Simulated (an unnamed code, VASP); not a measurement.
# Cross-check of ZrSe2 between VASP and the unnamed code, part 2 of 2

Aim: how closely do two programs agree when they are given the same cell, functional and k mesh? The cell is taken from a series of runs on this material, whose earlier steps may have relaxed, scaled, displaced or heated it; both programs get it as it stands.

VASP 6.6.1 and the unnamed code.

So far: The starting structure; the unnamed code: zone-centre phonons, PBEsol.

## 3. VASP: zone-centre phonons, PBEsol

Level of this step: PBEsol; plane waves and PAW (Zr_sv, Se) (VASP).

The same cell, functional and mesh now go to VASP, with its own data sets.

Lines of VASP's logs that name or quote its potential files are left out.

File INCAR:

```
SYSTEM = ZrSe2
PREC = Accurate
ENCUT = 500
EDIFF = 1E-08
NELM = 120
ISMEAR = 0
SIGMA = 0.01
LREAL = .FALSE.
ALGO = Normal
GGA = PS
NBANDS = 18
LASPH = .TRUE.
LORBIT = 11
LWAVE = .FALSE.
LCHARG = .FALSE.
ISIF = 2
IBRION = 8
GGA_COMPAT = .FALSE.
EFERMI = MIDGAP
KPAR = 2
```

File POSCAR:

```
ZrSe2
1.0
    3.7980000000      0.0000000000      0.0000000000
   -1.8990000000      3.2891644836      0.0000000000
    0.0000000000      0.0000000000      6.1920000000
Zr Se
1 2
Direct
    0.0000000000      0.0000000000      0.0000000000
    0.3333333333      0.6666666667      0.2514136824
    0.6666666667      0.3333333333      0.7485863176
```

File KPOINTS:

```
Automatic mesh
0
Gamma
12 12 6
0 0 0
```

The projector-augmented-wave data sets are Zr_sv and Se (PBE family, release 64).

Started as:

```bash
mpirun -np 2 vasp_std
```

Numbers of over 12 decimals in the logs are rounded to 6 here.

Log:

```text
[banner, memory and clock lines left out]
running    2 mpi-ranks, on    1 nodes
 distrk:  each k-point on    1 cores,    2 groups
 distr:  one band on    1 cores,    1 groups

 POSCAR found type information on POSCAR ZrSe
 POSCAR found :  2 types and       3 ions
|                                                                             |
|               ----> ADVICE to this user running VASP <----                  |
|                                                                             |
|     You enforced a specific xc type in the INCAR file but a different       |
|     [... a line on the potential file left out ...]
|     I HOPE YOU KNOW WHAT YOU ARE DOING!                                     |
|                                                                             |

 LDA part: xc-table for (Slater+PW92), standard interpolation
 POSCAR, INCAR and KPOINTS ok, starting setup
 FFT: planning ... GRIDC
 FFT: planning ... GRID_SOFT
 FFT: planning ... GRID
 WAVECAR not read
 entering main loop
       N       E                     dE             d eps       ncg     rms          rms(c)
DAV:   1     0.164652907745E+03    0.16465E+03   -0.11307E+04  3600   0.117E+03
DAV:   2    -0.124856580171E+02   -0.17714E+03   -0.17379E+03  4624   0.274E+02
DAV:   3    -0.222083944216E+02   -0.97227E+01   -0.96767E+01  5980   0.588E+01
DAV:   4    -0.224382210751E+02   -0.22983E+00   -0.22953E+00  4976   0.773E+00
DAV:   5    -0.224430004812E+02   -0.47794E-02   -0.47779E-02  5454   0.931E-01    0.135E+01
DAV:   6    -0.208773749152E+02    0.15656E+01   -0.53869E+00  4122   0.127E+01    0.542E+00
DAV:   7    -0.208045217103E+02    0.72853E-01   -0.42781E-01  4520   0.366E+00    0.261E+00
DAV:   8    -0.207960590787E+02    0.84626E-02   -0.87647E-02  4748   0.173E+00    0.448E-01
DAV:   9    -0.207961320929E+02   -0.73014E-04   -0.96057E-03  4194   0.698E-01    0.233E-01
DAV:  10    -0.207962743426E+02   -0.14225E-03   -0.88664E-04  5340   0.227E-01    0.943E-02
DAV:  11    -0.207962496365E+02    0.24706E-04   -0.32638E-05  4502   0.391E-02    0.240E-02
DAV:  12    -0.207962535857E+02   -0.39492E-05   -0.18457E-05  4106   0.253E-02    0.802E-03
DAV:  13    -0.207962538747E+02   -0.28893E-06   -0.63210E-07  4812   0.446E-03    0.314E-03
DAV:  14    -0.207962540956E+02   -0.22092E-06   -0.53433E-07  4174   0.402E-03    0.853E-04
DAV:  15    -0.207962540514E+02    0.44239E-07   -0.29010E-08  4570   0.104E-03    0.447E-04
DAV:  16    -0.207962540814E+02   -0.29996E-07   -0.21661E-09  2452   0.343E-04    0.114E-04
DAV:  17    -0.207962540820E+02   -0.64369E-09   -0.46308E-10  2306   0.146E-04
   1 F= -.20796254E+02 E0= -.20796254E+02  d E =-.507206-101
 Linear response reoptimize wavefunctions to high precision
DAV:   1    -0.207962540829E+02   -0.89108E-09   -0.96945E-11  2464   0.614E-05
DAV:   2    -0.207962540829E+02    0.30013E-10   -0.28858E-11  2262   0.261E-05
 Linear response DOF=           4
 Linear response progress:
  Degree of freedom:   1/  4
       N       E                     dE             d eps       ncg     rms          rms(c)
RMM:   1    -0.727558184875E+00   -0.72756E+00    0.31396E+00  9672   0.148E+01
RMM:   2    -0.676412380945E+00    0.51146E-01   -0.21334E-01 13889   0.282E+00    0.219E-01
RMM:   3    -0.678514269311E+00   -0.21019E-02   -0.36786E-02 16528   0.857E-01    0.861E-02
RMM:   4    -0.680925576252E+00   -0.24113E-02   -0.76396E-03 20671   0.292E-01    0.510E-02
RMM:   5    -0.681271149508E+00   -0.34557E-03   -0.59713E-04 20848   0.958E-02    0.199E-02
RMM:   6    -0.681228501495E+00    0.42648E-04   -0.10079E-04 21399   0.444E-02    0.197E-03
RMM:   7    -0.681202519060E+00    0.25982E-04   -0.32895E-05 22001   0.222E-02    0.159E-03
RMM:   8    -0.681209547866E+00   -0.70288E-05   -0.14428E-05 22763   0.131E-02    0.757E-04
RMM:   9    -0.681218470660E+00   -0.89228E-05   -0.10937E-05 22631   0.866E-03    0.128E-04
RMM:  10    -0.681219805143E+00   -0.13345E-05   -0.65799E-06 23143   0.604E-03    0.115E-04
RMM:  11    -0.681219675291E+00    0.12985E-06   -0.50290E-06 23492   0.459E-03    0.191E-04
RMM:  12    -0.681219777352E+00   -0.10206E-06   -0.40500E-06 22979   0.361E-03    0.193E-04
RMM:  13    -0.681220672440E+00   -0.89509E-06   -0.29569E-06 22775   0.296E-03    0.222E-04
RMM:  14    -0.681221360009E+00   -0.68757E-06   -0.22758E-06 22997   0.247E-03    0.234E-04
RMM:  15    -0.681220474117E+00    0.88589E-06   -0.19221E-06 21952   0.211E-03    0.262E-04
RMM:  16    -0.681221718651E+00   -0.12445E-05   -0.15712E-06 20778   0.183E-03    0.245E-04
 first order change of Fermi-energy  -0.32979E-05
 force on displaced ion       1 direction 1 :  -2.545   0.000   0.000
 Linear response progress:
  Degree of freedom:   2/  4
       N       E                     dE             d eps       ncg     rms          rms(c)
RMM:   1    -0.800190724517E+00   -0.80019E+00    0.34122E+00  3994   0.153E+01
RMM:   2    -0.750920629705E+00    0.49270E-01   -0.19527E-01  5745   0.264E+00    0.231E-01
RMM:   3    -0.753100669800E+00   -0.21800E-02   -0.41083E-02  6955   0.817E-01    0.928E-02
RMM:   4    -0.756235570004E+00   -0.31349E-02   -0.10485E-02  8553   0.280E-01    0.656E-02
RMM:   5    -0.756566261444E+00   -0.33069E-03   -0.26286E-04  8430   0.685E-02    0.355E-02
RMM:   6    -0.756632884987E+00   -0.66624E-04   -0.64986E-05  8042   0.384E-02    0.393E-03
RMM:   7    -0.756592185659E+00    0.40699E-04   -0.19806E-05  9169   0.176E-02    0.156E-03
RMM:   8    -0.756602225931E+00   -0.10040E-04   -0.64897E-06  9058   0.890E-03    0.106E-03
RMM:   9    -0.756604434577E+00   -0.22086E-05   -0.76504E-06  9206   0.533E-03    0.212E-04
RMM:  10    -0.756604587746E+00   -0.15317E-06   -0.33282E-06  9597   0.335E-03    0.205E-04
RMM:  11    -0.756603941501E+00    0.64624E-06   -0.15133E-05  9657   0.240E-03    0.171E-04
RMM:  12    -0.756601135087E+00    0.28064E-05   -0.14948E-05  9108   0.194E-03    0.225E-04
RMM:  13    -0.756601680649E+00   -0.54556E-06   -0.10073E-05  9190   0.148E-03    0.121E-04
RMM:  14    -0.756601906941E+00   -0.22629E-06   -0.92140E-06  9576   0.121E-03    0.561E-05
[...]
RMM:  22    -0.756602029006E+00   -0.12231E-08   -0.17831E-06  8930   0.408E-04    0.203E-05
RMM:  23    -0.756602036308E+00   -0.73024E-08   -0.15656E-06  8120   0.368E-04    0.237E-05
RMM:  24    -0.756602028536E+00    0.77720E-08   -0.13691E-06  8550   0.334E-04    0.245E-05
RMM:  25    -0.756602025042E+00    0.34945E-08   -0.11539E-06  8234   0.303E-04    0.262E-05
RMM:  26    -0.756602026558E+00   -0.15162E-08   -0.99608E-07  7440   0.277E-04    0.290E-05
RMM:  27    -0.756602026331E+00    0.22704E-09   -0.93239E-07  8111   0.252E-04    0.308E-05
RMM:  28    -0.756602027394E+00   -0.10629E-08   -0.77520E-07  7289   0.231E-04    0.328E-05
RMM:  29    -0.756602023659E+00    0.37347E-08   -0.75120E-07  8196   0.212E-04    0.335E-05
 first order change of Fermi-energy  -0.10346E-03
 force on displaced ion       1 direction 3 :  -0.000  -0.000 -11.931
 Linear response progress:
  Degree of freedom:   3/  4
       N       E                     dE             d eps       ncg     rms          rms(c)
RMM:   1    -0.879076987747E-01   -0.87908E-01   -0.19305E-02 40364   0.131E+00
RMM:   2    -0.810199850151E-01    0.68877E-02   -0.59303E-03 30535   0.371E-01    0.949E-02
RMM:   3    -0.813999391753E-01   -0.37995E-03   -0.99864E-04 33819   0.127E-01    0.541E-02
RMM:   4    -0.818693053290E-01   -0.46937E-03   -0.28879E-04 32779   0.783E-02    0.106E-02
RMM:   5    -0.818466503887E-01    0.22655E-04   -0.87760E-05 36167   0.318E-02    0.555E-03
RMM:   6    -0.818670792605E-01   -0.20429E-04   -0.18423E-05 38910   0.137E-02    0.268E-03
RMM:   7    -0.818748868553E-01   -0.78076E-05   -0.79230E-07 39566   0.622E-03    0.161E-03
RMM:   8    -0.818784967493E-01   -0.36099E-05   -0.57847E-06 40086   0.317E-03    0.405E-04
RMM:   9    -0.818799018523E-01   -0.14051E-05    0.55038E-06 41006   0.156E-03    0.207E-04
RMM:  10    -0.818802301836E-01   -0.32833E-06   -0.14123E-06 41605   0.802E-04    0.390E-05
RMM:  11    -0.818804127842E-01   -0.18260E-06    0.18694E-06 41718   0.423E-04    0.236E-05
RMM:  12    -0.818802544311E-01    0.15835E-06   -0.47226E-07 41766   0.233E-04    0.118E-05
RMM:  13    -0.818803347016E-01   -0.80271E-07    0.37240E-07 41271   0.136E-04    0.481E-06
RMM:  14    -0.818803439435E-01   -0.92419E-08   -0.12693E-07 42625   0.834E-05    0.544E-06
RMM:  15    -0.818803555772E-01   -0.11634E-07    0.89808E-08 41381   0.556E-05    0.202E-06
RMM:  16    -0.818803656710E-01   -0.10094E-07   -0.40361E-08 40786   0.415E-05    0.274E-06
RMM:  17    -0.818803607879E-01    0.48832E-08    0.23425E-08 39740   0.340E-05    0.106E-06
 first order change of Fermi-energy  -0.54160E-05
 force on displaced ion       2 direction 1 :  -3.620   0.000   0.000
 Linear response progress:
  Degree of freedom:   4/  4
       N       E                     dE             d eps       ncg     rms          rms(c)
RMM:   1    -0.106858082671E+00   -0.10686E+00   -0.88522E-03  9044   0.130E+00
RMM:   2    -0.992947064920E-01    0.75634E-02   -0.49989E-03  7008   0.350E-01    0.158E-01
RMM:   3    -0.994615238087E-01   -0.16682E-03   -0.68789E-04  7246   0.118E-01    0.108E-01
RMM:   4    -0.996245736763E-01   -0.16305E-03   -0.21400E-04  7874   0.582E-02    0.446E-02
RMM:   5    -0.997327909938E-01   -0.10822E-03   -0.58772E-05  8132   0.322E-02    0.965E-03
RMM:   6    -0.997273115097E-01    0.54795E-05   -0.20582E-05  8606   0.147E-02    0.399E-03
RMM:   7    -0.997232267648E-01    0.40847E-05   -0.42521E-06  8396   0.756E-03    0.116E-03
RMM:   8    -0.997213531738E-01    0.18736E-05   -0.20817E-06  8783   0.361E-03    0.508E-04
RMM:   9    -0.997232288548E-01   -0.18757E-05    0.56790E-07  8767   0.195E-03    0.139E-04
RMM:  10    -0.997233029084E-01   -0.74054E-07    0.21716E-06  9031   0.953E-04    0.533E-05
RMM:  11    -0.997233463059E-01   -0.43397E-07   -0.45294E-07  9014   0.526E-04    0.370E-05
RMM:  12    -0.997233188579E-01    0.27448E-07    0.57090E-07  9151   0.273E-04    0.992E-06
RMM:  13    -0.997233107758E-01    0.80821E-08   -0.30796E-07  9062   0.159E-04    0.159E-05
RMM:  14    -0.997233232912E-01   -0.12515E-07    0.21208E-07  8945   0.922E-05    0.741E-06
RMM:  15    -0.997233369863E-01   -0.13695E-07   -0.66379E-08  9096   0.613E-05    0.414E-06
RMM:  16    -0.997233392716E-01   -0.22854E-08    0.63786E-08  8837   0.423E-05    0.373E-06
 first order change of Fermi-energy   0.20453E-01
 force on displaced ion       2 direction 3 :  -0.000   0.000  -7.881
 Linear response finished
```

From OUTCAR (step 3):

```text
ion  position               nearest neighbor table
   1  0.000  0.000  0.000-   2 2.69   3 2.69   3 2.69   2 2.69   3 2.69   2 2.69
   2  0.333  0.667  0.251-   1 2.69   1 2.69   1 2.69
   3  0.667  0.333  0.749-   1 2.69   1 2.69   1 2.69

  LATTYP: Found a hexagonal cell.
 ALAT       =     3.7980000000
 C/A-ratio  =     1.6303317536

 Subroutine GETGRP returns: Found 12 space group operations
 (whereof 12 operations were pure point group operations)

The static configuration has the point symmetry D_3d.

 Found    100 irreducible k-points:

   k-points           NKPTS =    100   k-points in BZ     NKDIM =    100   number of bands    NBANDS=     18

   dimension x,y,z NGX =    28 NGY =   28 NGZ =   48
   dimension x,y,z NGXF=    56 NGYF=   56 NGZF=   96

   ENCUT  =  500.0 eV  36.75 Ry    6.06 a.u.   6.92  6.92 11.29*2*pi/ulx,y,z

   NELECT =      24.0000    total number of electrons

 k-points in reciprocal lattice and weights: Automatic mesh
   0.00000000  0.00000000  0.00000000       0.001
   0.08333333 -0.00000000  0.00000000       0.007
   0.16666667 -0.00000000  0.00000000       0.007
   0.25000000 -0.00000000  0.00000000       0.007
   0.33333333 -0.00000000  0.00000000       0.007
   0.41666667 -0.00000000  0.00000000       0.007
   0.50000000 -0.00000000  0.00000000       0.003
   0.08333333  0.08333333  0.00000000       0.007
   0.16666667  0.08333333  0.00000000       0.014
[...]
0.33333333  0.25000000  0.50000000       0.014
   0.33333333  0.33333333  0.50000000       0.002

 average (electrostatic) potential at core
       1 -80.0000       2 -53.3292       3 -53.3292

  Total       -1.0171011     -1.0171011     -0.0766716      0.0000000      0.0000000     -0.0000000
  in kB      -21.0670250    -21.0670250     -1.5880854      0.0000000      0.0000000     -0.0000000
  external PRESSURE =     -14.5740451 kB  Pullay stress =       0.0000000 kB

  energy-cutoff  :      500.00
  volume of cell :       77.35
      direct lattice vectors                 reciprocal lattice vectors
     3.798000000  0.000000000  0.000000000     0.263296472  0.152014289  0.000000000
    -1.899000000  3.289164484  0.000000000     0.000000000  0.304028578  0.000000000
     0.000000000  0.000000000  6.192000000     0.000000000  0.000000000  0.161498708

 POSITION                                       TOTAL-FORCE (eV/Angst)
 -----------------------------------------------------------------------------------
      0.00000      0.00000      0.00000        -0.000000      0.000000      0.000000
     -0.00000      2.19278      1.55675         0.000000      0.000000      0.026723
      1.89900      1.09639      4.63525        -0.000000      0.000000     -0.026723
 -----------------------------------------------------------------------------------
    total drift:                                0.000000      0.000000      0.000000

 Eigenvectors and eigenvalues of the dynamical matrix
 ----------------------------------------------------

   1 f  =    7.101133 THz    44.617735 2PiTHz  236.868302 cm-1    29.367913 meV
             X         Y         Z           dx          dy          dz
      0.000000  0.000000  0.000000     0.000000    0.000000    0.796166
     -0.000000  2.192776  1.556754     0.000000    0.000000   -0.427854
      1.899000  1.096388  4.635246     0.000000   -0.000000   -0.427854

   2 f  =    5.507081 THz    34.602009 2PiTHz  183.696443 cm-1    22.775446 meV
             X         Y         Z           dx          dy          dz
      0.000000  0.000000  0.000000     0.000000    0.000000    0.000000
     -0.000000  2.192776  1.556754     0.000000    0.000000    0.707107
      1.899000  1.096388  4.635246     0.000000    0.000000   -0.707107

   3 f  =    4.315500 THz    27.115088 2PiTHz  143.949597 cm-1    17.847467 meV
             X         Y         Z           dx          dy          dz
      0.000000  0.000000  0.000000     0.000000    0.000000    0.000000
     -0.000000  2.192776  1.556754    -0.000006    0.707107    0.000000
      1.899000  1.096388  4.635246     0.000006   -0.707107    0.000000

   4 f  =    4.315500 THz    27.115088 2PiTHz  143.949597 cm-1    17.847467 meV
             X         Y         Z           dx          dy          dz
      0.000000  0.000000  0.000000     0.000000    0.000000    0.000000
     -0.000000  2.192776  1.556754     0.707107    0.000006    0.000000
      1.899000  1.096388  4.635246    -0.707107   -0.000006    0.000000

   5 f  =    3.256216 THz    20.459409 2PiTHz  108.615675 cm-1    13.466621 meV
             X         Y         Z           dx          dy          dz
      0.000000  0.000000  0.000000     0.000001   -0.801875   -0.000000
     -0.000000  2.192776  1.556754    -0.000001    0.422491   -0.000000
      1.899000  1.096388  4.635246    -0.000001    0.422491    0.000000

   6 f  =    3.256216 THz    20.459409 2PiTHz  108.615675 cm-1    13.466621 meV
             X         Y         Z           dx          dy          dz
      0.000000  0.000000  0.000000    -0.801875   -0.000001    0.000000
     -0.000000  2.192776  1.556754     0.422491    0.000001   -0.000000
      1.899000  1.096388  4.635246     0.422491    0.000001    0.000000

   7 f/i=    0.000227 THz     0.001425 2PiTHz    0.007565 cm-1     0.000938 meV
             X         Y         Z           dx          dy          dz
      0.000000  0.000000  0.000000     0.000000    0.000000    0.605078
     -0.000000  2.192776  1.556754     0.000000    0.000000    0.562975
      1.899000  1.096388  4.635246     0.000000    0.000000    0.562975

   8 f/i=    0.031018 THz     0.194892 2PiTHz    1.034649 cm-1     0.128280 meV
             X         Y         Z           dx          dy          dz
      0.000000  0.000000  0.000000    -0.597282   -0.015840   -0.000000
     -0.000000  2.192776  1.556754    -0.566812   -0.015032    0.000000
      1.899000  1.096388  4.635246    -0.566812   -0.015032    0.000000

   9 f/i=    0.031018 THz     0.194892 2PiTHz    1.034649 cm-1     0.128280 meV
             X         Y         Z           dx          dy          dz
      0.000000  0.000000  0.000000     0.015840   -0.597282    0.000000
     -0.000000  2.192776  1.556754     0.015032   -0.566812    0.000000
      1.899000  1.096388  4.635246     0.015032   -0.566812    0.000000

 ELASTIC MODULI CONTR FROM IONIC RELAXATION (kBar)
 Direction    XX          YY          ZZ          XY          YZ          ZX
 --------------------------------------------------------------------------------
 XX        -393.1911   -254.2181   -534.1570     -0.0000    205.7824      0.0000
 YY        -254.2181   -393.1911   -534.1570      0.0000   -205.7824     -0.0000
 ZZ        -534.1570   -534.1570   -881.4324      0.0000      0.0000     -0.0000
 XY          -0.0000      0.0000      0.0000    -69.4865      0.0000    188.6785
 YZ         205.7824   -205.7824      0.0000      0.0000   -609.4189     -0.0000
 ZX           0.0000     -0.0000     -0.0000    188.6785     -0.0000   -512.3238
 --------------------------------------------------------------------------------
```

## 4. Differences

Known differences besides the potentials themselves: fixed occupations in the unnamed code, narrow Gaussian smearing in VASP; the data sets hold 44 valence electrons in the unnamed code (on its default PAW (the set named soft_2) files) and 24 in VASP; the cutoff is 420 eV in the unnamed code and 500 eV in VASP; the unnamed code makes its cores anew for this functional, VASP keeps those of its PBE data sets. Total energies have different zeros and are not compared.

Compared:

| quantity | unnamed code | VASP | difference |
| --- | --- | --- | --- |
| optical mode 1 to 2 (cm⁻¹) | 105.8 | 108.6 | -2.59 % |
| optical mode 3 to 4 (cm⁻¹) | 143.3 | 143.9 | -0.46 % |
| optical mode 5 (cm⁻¹) | 183.3 | 183.7 | -0.23 % |
| optical mode 6 (cm⁻¹) | 236.0 | 236.9 | -0.37 % |

Modes are paired by rising frequency, not by their patterns, so a pair may set unlike modes beside each other; they are those without the splitting of longitudinal modes.

## 5. What came out

| Quantity | Value |
| --- | --- |
| r.m.s. difference of the optical zone-centre modes, each program's sorted by frequency (zone-centre phonons, PBEsol) | 1.7 cm⁻¹ |
| difference in optical mode 1 to 2 (zone-centre phonons, PBEsol) | -2.6 % |

What this shows: The r.m.s. difference of the optical zone-centre modes, each program's sorted by frequency is 1.7 cm⁻¹ (zone-centre phonons, PBEsol). The data sets hold unlike numbers of valence electrons (44 in the unnamed code and 24 in VASP), so part of the differences may come from the potentials. Among the rows given in per cent, the largest difference of the zone-centre phonons, PBEsol pair is in optical mode 1 to 2, -2.6 %. How closely two codes agree says nothing of how well the functional describes the real material.

[Lines on the potential files, build, host, timing and source positions are cut from VASP's logs without a mark.]

[Logs are printed without paths, hosts, clocks, repeated set-up lines and the standing remarks that a program may print on its own settings, such as how far it seeks lower states.]

[Hosts, paths, dates, database ids (printed as entryN), source tags and the programs' standing remarks are cut or masked in the printed files.]

[VASP runs that did not converge can be left out without a line of their own.]
